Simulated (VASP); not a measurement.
# LiAl16O24 (a cell with a defect) in VASP: notebook

The runs below take LiAl16O24 (a cell with a defect) through relaxation of the atoms, single point, with PBE.

All numbers are computed with VASP 6.6.1; they aren't measurements. Logs are shortened: lines on timing, memory, paths and dates and some standing lists are left out, and cuts for length are marked.

## (1) The cell of the first run

The cell holds a defect, 41 atoms: a = 5.181 Å, b = 10.361 Å, c = 10.361 Å, α = 55.29°, β = 55.29°, γ = 55.29°.

## (2) Relaxation of the atoms, PBE

Input file INCAR:

```
ALGO = Normal ; EDIFF = 1E-7
EDIFFG = -0.02 ; ENCUT = 520
GGA = PE ; IBRION = 2
ISIF = 2 ; ISMEAR = -1
LASPH = T ; LCHARG = F
LREAL = Auto ; LWAVE = F
NELECT = 194.0 ; NELM = 100
NSW = 90 ; PREC = Accurate
SIGMA = 0.01
```

Input file KPOINTS:

```
Automatic mesh
0
Gamma
  1 1 1
  0.25 0.25 0.25
```

Input file POSCAR:

```
LiAl16O24
1.0
    2.4039417600      1.3879164200      4.3742070900
   -4.8078835200      2.7758328500      8.7484141900
    0.0000000000     -5.5516656900      8.7484141900
Al O Li
16 24 1
Direct
    0.6478877100      0.3239438500      0.3239438500
    0.8521122900      0.4260561500      0.4260561500
    0.1478877100      0.0739438500      0.0739438500
    0.3521122900      0.1760561500      0.1760561500
    0.6478877100      0.3239438500      0.8239438500
    0.8521122900      0.4260561500      0.9260561500
    0.1478877100      0.0739438500      0.5739438500
    0.3521122900      0.1760561500      0.6760561500
    0.6478877100      0.8239438500      0.3239438500
    0.8521122900      0.9260561500      0.4260561500
    0.1478877100      0.5739438500      0.0739438500
    0.3521122900      0.6760561500      0.1760561500
    0.6478877100      0.8239438500      0.8239438500
    0.8521122900      0.9260561500      0.9260561500
    0.1478877100      0.5739438500      0.5739438500
    0.3521122900      0.6760561500      0.6760561500
    0.4438508600      0.0280745700      0.3750000000
    0.9438508600      0.1250000000      0.2780745700
    0.0561491400      0.3750000000      0.2219254300
    0.7500000000      0.2219254300      0.0280745700
    0.2500000000      0.2780745700      0.4719254300
    0.5561491400      0.4719254300      0.1250000000
    0.4438508600      0.0280745700      0.8750000000
    0.9438508600      0.1250000000      0.7780745700
    0.0561491400      0.3750000000      0.7219254300
    0.7500000000      0.2219254300      0.5280745700
    0.2500000000      0.2780745700      0.9719254300
    0.5561491400      0.4719254300      0.6250000000
    0.4438508600      0.5280745700      0.3750000000
    0.9438508600      0.6250000000      0.2780745700
    0.0561491400      0.8750000000      0.2219254300
    0.7500000000      0.7219254300      0.0280745700
    0.2500000000      0.7780745700      0.4719254300
    0.5561491400      0.9719254300      0.1250000000
    0.4438508600      0.5280745700      0.8750000000
    0.9438508600      0.6250000000      0.7780745700
    0.0561491400      0.8750000000      0.7219254300
    0.7500000000      0.7219254300      0.5280745700
    0.2500000000      0.7780745700      0.9719254300
    0.5561491400      0.9719254300      0.6250000000
    0.9896780000      0.4959250000      0.0092370000
```

Potentials or basis: VASP PAW PBE potentials, release 64 (Al, O, Li_sv).

Started as:

```
> cat potpaw_PBE.64/Al/POTCAR potpaw_PBE.64/O/POTCAR potpaw_PBE.64/Li_sv/POTCAR > POTCAR
> mpirun -np 1 vasp_std > vasp.out
```

OUTCAR:

```text
EDIFF = 1E-7
   EDIFFG = -0.02
   ENCUT = 520
   GGA = PE
   IBRION = 2
   ISIF = 2
   ISMEAR = -1
   LASPH = T
   LREAL = Auto
   NELECT = 194.0
   NELM = 100
   NSW = 90
   PREC = Accurate

 ion  position               nearest neighbor table
   1  0.648  0.324  0.324-  18 1.87  22 1.87  21 1.87  19 1.99  26 1.99  29 1.99   2 2.68  41 2.71
                             4 2.82   8 2.82  12 2.82   6 3.25  10 3.25   2 3.25
   2  0.852  0.426  0.426-  28 1.87  30 1.87  21 1.87  29 1.99  26 1.99  19 1.99   1 2.68  15 2.82
                            11 2.82   7 2.82   5 3.25   9 3.25   1 3.25
   3  0.148  0.074  0.074-  23 1.87  31 1.87  20 1.87  34 1.99  27 1.99  18 1.99   4 2.68  14 2.82
                            10 2.82   6 2.82   8 3.25  12 3.25   4 3.25
   4  0.352  0.176  0.176-  19 1.87  17 1.87  20 1.87  18 1.99  27 1.99  34 1.99   3 2.68  41 2.75
                             1 2.82   5 2.82   9 2.82   7 3.25  11 3.25   3 3.25
   5  0.648  0.324  0.824-  24 1.87  28 1.87  27 1.87  25 1.99  20 1.99  35 1.99   6 2.68   8 2.82
                             4 2.82  16 2.82  41 2.83   2 3.25  14 3.25   6 3.25
   6  0.852  0.426  0.926-  22 1.87  36 1.87  27 1.87  41 1.94  35 1.99  20 1.99  25 1.99   5 2.68
                            11 2.82  15 2.82   3 2.82   1 3.25  13 3.25   5 3.25
   7  0.148  0.074  0.574-  17 1.87  37 1.87  26 1.87  40 1.99  21 1.99  24 1.99   8 2.68  10 2.82
                            14 2.82   2 2.82   4 3.25  16 3.25   8 3.25
   8  0.352  0.176  0.676-  25 1.87  23 1.87  26 1.87  24 1.99  21 1.99  40 1.99   7 2.68   5 2.82
                             1 2.82  13 2.82   3 3.25  15 3.25   7 3.25
   9  0.648  0.824  0.324-  30 1.87  34 1.87  33 1.87  31 1.99  38 1.99  17 1.99  10 2.68  12 2.82
[... 27 lines left out ...]
  29  0.444  0.528  0.375-  15 1.87  12 1.87   2 1.99   1 1.99
  30  0.944  0.625  0.278-   9 1.87   2 1.87  12 1.99  11 1.99
  31  0.056  0.875  0.222-  12 1.87   3 1.87   9 1.99  10 1.99
  32  0.750  0.722  0.028-  12 1.87  11 1.87  14 1.99  13 1.99  41 2.00
  33  0.250  0.778  0.472-   9 1.87  10 1.87  15 1.99  16 1.99
  34  0.556  0.972  0.125-  14 1.87   9 1.87   3 1.99   4 1.99
  35  0.444  0.528  0.875-  11 1.87  16 1.87   6 1.99   5 1.99  41 2.05
  36  0.944  0.625  0.778-  13 1.87   6 1.87  16 1.99  15 1.99  41 2.05
  37  0.056  0.875  0.722-  16 1.87   7 1.87  13 1.99  14 1.99
  38  0.750  0.722  0.528-  16 1.87  15 1.87  10 1.99   9 1.99
  39  0.250  0.778  0.972-  13 1.87  14 1.87  11 1.99  12 1.99
  40  0.556  0.972  0.625-  10 1.87  13 1.87   7 1.99   8 1.99
  41  0.990  0.496  0.009-  11 1.94   6 1.94  19 1.94  22 1.94  32 2.00  27 2.00  35 2.05  36 2.05
                             1 2.71  12 2.74   4 2.75  13 2.82   5 2.83  16 2.86

  LATTYP: Found a base centered monoclinic cell.
 ALAT       =    14.1357249055
 B/A-ratio  =     0.6802457681
 C/A-ratio  =     0.3664920511
 COS(beta)  =    -0.1016821385

  Lattice vectors:

 A1 = (   7.2118252800,  -1.3879164300,  -4.3742071000)
 A2 = (   2.4039417600,   6.9395821100,  -4.3742071000)
 A3 = (   2.4039417600,   1.3879164200,   4.3742070900)

Analysis of symmetry for initial positions (statically):
=====================================================================
 Subroutine PRICEL returns:
 Original cell was already a primitive cell.

 Routine SETGRP: Setting up the symmetry group for a
 base centered monoclinic supercell.

 Subroutine GETGRP returns: Found  1 space group operations
 (whereof  1 operations were pure point group operations)
 out of a pool of  4 trial point group operations.

The static configuration has the point symmetry C_1 .

Analysis of symmetry for dynamics (positions and initial velocities):
=====================================================================
 Subroutine PRICEL returns:
 Original cell was already a primitive cell.

 Routine SETGRP: Setting up the symmetry group for a
 base centered monoclinic supercell.

 Subroutine GETGRP returns: Found  1 space group operations
 (whereof  1 operations were pure point group operations)
 out of a pool of  4 trial point group operations.

The dynamic configuration has the point symmetry C_1 .

 Subroutine INISYM returns: Found  1 space group operations
 (whereof  1 operations are pure point group operations),
 and found     1 'primitive' translations

----------------------------------------------------------------------------------------

                                     Primitive cell

  volume of cell :     350.2659

  direct lattice vectors                    reciprocal lattice vectors
     2.403941760  1.387916420  4.374207090     0.207991728  0.120084080  0.076204287
    -4.807883520  2.775832850  8.748414190    -0.103995864  0.060042040  0.038102144
     0.000000000 -5.551665690  8.748414190    -0.000000000 -0.120084080  0.038102144

  length of vectors
     5.180630815 10.361261641 10.361261640     0.251967932  0.125983966  0.125983966

[... 102 lines left out ...]
  Length of vectors
     0.251967932  0.125983966  0.125983966

  Shift w.r.t. Gamma in fractional coordinates (k-lattice)
     0.250000000  0.250000000  0.250000000

 Subroutine IBZKPT returns following result:
 ===========================================

 Found      1 irreducible k-points:

 Following reciprocal coordinates:
            Coordinates               Weight
  0.250000  0.250000  0.250000      2.000000
   k-points           NKPTS =      1   k-points in BZ     NKDIM =      1   number of bands    NBANDS=    118
   number of dos      NEDOS =    301   number of ions     NIONS =     41
   total plane-waves  NPLWV = 256000
   dimension x,y,z NGX =    40 NGY =   80 NGZ =   80
   dimension x,y,z NGXF=    80 NGYF=  160 NGZF=  160
   ions per type =              16  24   1
   NGX,Y,Z   is equivalent  to a cutoff of  12.84, 12.84, 12.84 a.u.
   NGXF,Y,Z  is equivalent  to a cutoff of  25.67, 25.67, 25.67 a.u.
 SYSTEM =  unknown system
   PREC   = accura    normal or accurate (medium, high low for compatibility)
   ISTART =      0    job   : 0-new  1-cont  2-samecut
   ICHARG =      2    charge: 1-file 2-atom 10-const
   ISPIN  =      1    spin polarized calculation?
   LNONCOLLINEAR =      F non collinear calculations
   LSORBIT =      F    spin-orbit coupling
   LASPH  =      T    aspherical Exc in radial PAW
   ENCUT  =  520.0 eV  38.22 Ry    6.18 a.u.   9.63 19.27 19.27*2*pi/ulx,y,z
   NELM   =    100;   NELMIN=  2; NELMDL= -5     # of ELM steps
   EDIFF  = 0.1E-06   stopping-criterion for ELM
   LREAL  =      T    real-space projection
   EDIFFG = -.2E-01   stopping-criterion for IOM
   NSW    =     90    number of steps for IOM
   IBRION =      2    ionic relax: 0-MD 1-quasi-New 2-CG
   NFREE  =      1    steps in history (QN), initial steepest desc. (CG)
   ISIF   =      2    stress and relaxation
   ISYM   =      2    0-nonsym 1-usesym 2-fastsym
   POTIM  = 0.5000    time-step for ionic-motion
   TEBEG  =    0.0;   TEEND  =   0.0 temperature during run
   PSTRESS=    0.0 pullay stress
   NELECT =     194.0000    total number of electrons
   NUPDOWN=      -1.0000    fix difference up-down
   EMIN   =  10.00;   EMAX   =-10.00  energy-range for DOS
   EFERMI =   0.00;   METHOD = LEGACY
   ISMEAR =    -1;   SIGMA  =   0.01  broadening in eV -4-tet -1-fermi 0-gaus
   EFERMI_NEDOS =   21; number of points for ismear=-14 and -15
   IALGO  =     38    algorithm
   IMIX   =      4    mixing-type and parameters
     AMIX     =   0.40;   BMIX     =  1.00
     AMIX_MAG =   1.60;   BMIX_MAG =  1.00
  volume/ion in A,a.u.               =       8.54        57.65
  Fermi-wavevector in a.u.,A,eV,Ry     =   1.344444  2.540631 24.592943  1.807530
  Thomas-Fermi vector in A             =   2.472437
   LORBIT       =      0    0 simple, 1 ext, 2 COOP (PROOUT), +10 PAW based schemes
   GGA     = PE    functional components
   LHFCALC =     F    Hartree Fock is set to
   AEXX    =    0.0000 exact exchange contribution
   IVDW    =     0    specifies the selected vdW correction
   LEPSILON=     F    determine dielectric tensor
   LRPA    =     F    only Hartree local field effects (RPA)
 conjugate gradient relaxation of ions
 non-spin polarized calculation
  energy-cutoff  :      520.00
  volume of cell :      350.27
 maximum number of plane-waves:      9444
 NGX is ok and might be reduce to    40
   NGX = 19   NGY = 39   NGZ = 39

--------------------------------------- Ionic step        1  -------------------------------------------

 number of electron     194.0000031 magnetization

 Free energy of the ion-electron system (eV)
  ---------------------------------------------------
  ext. energy  EPLUGINS =         0.00000000
  ---------------------------------------------------
  free energy    TOTEN  =      -308.55548764 eV

  energy without entropy =     -308.55548764  energy(sigma->0) =     -308.55548764

------------------------ aborting loop because EDIFF is reached ----------------------------------------

  FORCE on cell =-STRESS in cart. coord.  units (eV):
  Direction    XX          YY          ZZ          XY          YZ          ZX
  --------------------------------------------------------------------------------------
  -------------------------------------------------------------------------------------
  Total      -10.6268962    -10.4262250      3.8159867     -0.0899751      0.1451353      0.1685893
  in kB      -48.6092793    -47.6913741     17.4549895     -0.4115616      0.6638741      0.7711569
  external PRESSURE =     -26.2818880 kB  Pullay stress =       0.0000000 kB
[... 206 lines left out ...]
  FREE ENERGIE OF THE ION-ELECTRON SYSTEM (eV)
  ---------------------------------------------------
  free  energy   TOTEN  =      -309.6994998866 eV

  energy  without entropy=     -309.6994998866  energy(sigma->0) =     -309.69949989

[... ionic steps 4 to 14 ...]

--------------------------------------- Ionic step       15  -------------------------------------------

 number of electron     194.0000007 magnetization

------------------------ aborting loop because EDIFF is reached ----------------------------------------
[... 145 lines left out ...]
--------------------------------------- Ionic step       17  -------------------------------------------

 number of electron     194.0000008 magnetization

 Free energy of the ion-electron system (eV)
  ---------------------------------------------------
  ext. energy  EPLUGINS =         0.00000000
  ---------------------------------------------------
  free energy    TOTEN  =      -310.03051146 eV

  energy without entropy =     -310.03051146  energy(sigma->0) =     -310.03051146

 E-fermi :   6.1276     XC(G=0): -11.5825

 val. band max:        5.8351520624   @ k =   0.2500   0.2500   0.2500
 cond. band min:      12.5957545186   @ k =   0.2500   0.2500   0.2500
 fundamental gap:      6.7606024563
 Fermi energy:         6.1275992791

 k-point     1 :       0.2500    0.2500    0.2500
  band No.  band energies     occupation
      1     -36.7517      2.00000
      2     -12.8945      2.00000
      3     -11.9714      2.00000
      4     -11.9056      2.00000
      5     -11.8467      2.00000
      6     -11.8099      2.00000
[... 101 lines left out ...]
    108      15.7019      0.00000
    109      15.8514      0.00000
 [bands above 109 left out]

------------------------ aborting loop because EDIFF is reached ----------------------------------------

  FORCE on cell =-STRESS in cart. coord.  units (eV):
  Direction    XX          YY          ZZ          XY          YZ          ZX
  --------------------------------------------------------------------------------------
  -------------------------------------------------------------------------------------
  Total       -9.2929850     -9.2583337      0.6021504      0.0018739     -0.0496358     -0.3513557
  in kB      -42.5077365    -42.3492352      2.7543409      0.0085714     -0.2270430     -1.6071625
  external PRESSURE =     -27.3675436 kB  Pullay stress =       0.0000000 kB
[... 56 lines left out ...]
  FREE ENERGIE OF THE ION-ELECTRON SYSTEM (eV)
  ---------------------------------------------------
  free  energy   TOTEN  =      -310.0305114635 eV

  energy  without entropy=     -310.0305114635  energy(sigma->0) =     -310.03051146

 reached required accuracy - stopping structural energy minimisation
```

It took 12 min on 1 thread of Intel Xeon 6975P-C (Granite Rapids), shared host; peak memory 0.61 GiB.

Results:

```yaml
Free_energy: -310.0305 eV
Energy_gained_by_relaxing: 36.0 meV/atom
Ionic_steps: 17
Largest_force_after_relaxing: 0.015 eV/Å
```

Forces in eV/Å, atoms in the order of the input:
```
Al  -0.003  0.011 -0.005
Al  -0.003 -0.002  0.001
Al  -0.002  0.008  0.001
Al  -0.001  0.010  0.008
Al  -0.005 -0.006  0.000
Al  -0.005  0.010  0.005
Al  -0.006 -0.005 -0.008
Al  -0.005  0.006  0.007
Al   0.007 -0.003 -0.009
Al   0.006  0.008  0.010
Al   0.006 -0.011 -0.004
Al   0.008  0.003  0.000
Al  -0.002 -0.011 -0.011
Al   0.000 -0.005 -0.003
Al   0.003  0.000  0.000
Al   0.003 -0.012  0.007
O    0.003  0.000 -0.004
O   -0.002  0.001 -0.002
O   -0.002 -0.011 -0.005
O   -0.009 -0.008 -0.002
O    0.007 -0.003  0.011
O   -0.003  0.000  0.002
O    0.003  0.004 -0.006
O    0.009 -0.003  0.001
O    0.010  0.009 -0.002
O    0.002 -0.004  0.003
O    0.002 -0.005  0.005
O   -0.004 -0.004  0.002
O    0.004  0.000  0.001
O   -0.010 -0.010  0.002
O   -0.008  0.003 -0.001
O   -0.001  0.003 -0.008
O   -0.001  0.003 -0.003
O   -0.003 -0.007  0.003
O    0.001  0.002  0.001
O    0.001  0.007  0.005
O    0.001  0.001  0.001
O   -0.007  0.003 -0.009
O    0.006  0.008  0.002
O    0.000  0.002  0.002
Li  -0.001  0.006  0.000
```

Step by step:
```csv
step,energy change (eV),largest force (eV/Å),pressure (GPa)
1,0.0000,5.0487,-2.63
2,-0.5312,2.6934,-1.74
3,-1.1440,0.9086,-2.63
4,-1.3297,0.8064,-2.71
5,-1.3297,0.8021,-2.72
6,-1.4139,0.2760,-2.75
7,-1.4229,0.3033,-2.74
8,-1.4536,0.1916,-2.72
9,-1.4536,0.1882,-2.73
10,-1.4682,0.0682,-2.71
11,-1.4692,0.0839,-2.70
12,-1.4733,0.0596,-2.73
13,-1.4736,0.0614,-2.73
14,-1.4748,0.0312,-2.74
15,-1.4748,0.0316,-2.74
16,-1.4750,0.0299,-2.73
17,-1.4750,0.0155,-2.74
```

Final structure:
```xyz
41
Lattice="2.4039 1.3879 4.3742 -4.8079 2.7758 8.7484 0.0000 -5.5517 8.7484" Properties=species:S:1:pos:R:3 pbc="T T T"
Al   -0.0005   -0.0265    8.5016
Al    0.0022   -0.0043   11.1868
Al   -0.0065   -0.0014    1.9377
Al    0.0117   -0.0268    4.6197
Al    0.0242   -2.7745   12.7496
Al   -0.0065   -2.7763   15.3197
Al    0.0041   -2.7788    6.2973
Al    0.0086   -2.7736    8.9784
Al   -2.4130    1.3816   12.8928
Al   -2.4087    1.3867   15.5737
Al   -2.3975    1.3850    6.5512
Al   -2.4289    1.3832    9.1213
Al   -2.4154   -1.3647   17.2519
Al   -2.3977   -1.3904   19.9339
Al   -2.4065   -1.3868   10.6839
Al   -2.4037   -1.3655   13.3690
O     0.9340   -1.3928    5.4680
O     1.6593    0.1247    7.6629
O    -1.6706   -0.0528    5.4888
O     0.7404    1.5044    5.4012
O    -0.7377   -1.4997    7.6431
O    -0.8809    1.4291    7.6794
O     0.9347   -4.1662    9.8460
O     1.6849   -2.6585   11.9956
O    -1.6900   -2.8813    9.7786
O     0.7322   -1.2629    9.8347
O    -0.7914   -4.2663   11.9856
O    -0.9465   -1.3991   12.0077
O    -1.4577    0.0081    9.8628
O    -0.7144    1.4900   12.0923
O    -4.0893    1.2667    9.8755
O    -1.6127    2.8749    9.8855
O    -3.1366   -0.1288   12.0362
O    -3.3389    2.7746   12.0256
O    -1.5229   -2.8209   14.1909
O    -0.7333   -1.3385   16.3823
O    -4.0633   -1.5166   14.2085
O    -1.6667    0.1078   14.2276
O    -3.1441   -2.8958   16.4699
O    -3.3385    0.0008   16.4034
Li    0.0001    2.7728    8.7483
```

Levels at points of the mesh, in eV from the Fermi level:
| k point | band 94 | band 95 | band 96 | band 97 | band 98 | band 99 | band 100 | band 101 |
| --- | --- | --- | --- | --- | --- | --- | --- | --- |
| (0.25, 0.25, 0.25) | -0.56 | -0.54 | -0.33 | -0.29 | 6.47 | 8.63 | 8.84 | 8.87 |

Caveat: the k points lie up to 1.22 Å⁻¹ apart, too coarse for converged energies, forces and pressures; the cell carries a net charge on a neutralising background, which shifts energy and pressure; the cell is charged against a uniform background, so pressure and absolute levels hang on convention; the cutoff is under 1.25 times the usual one of these potentials, so pressure, stress and relaxed cells hold a basis-set (Pulay) error.

[end of part 1 of 3]
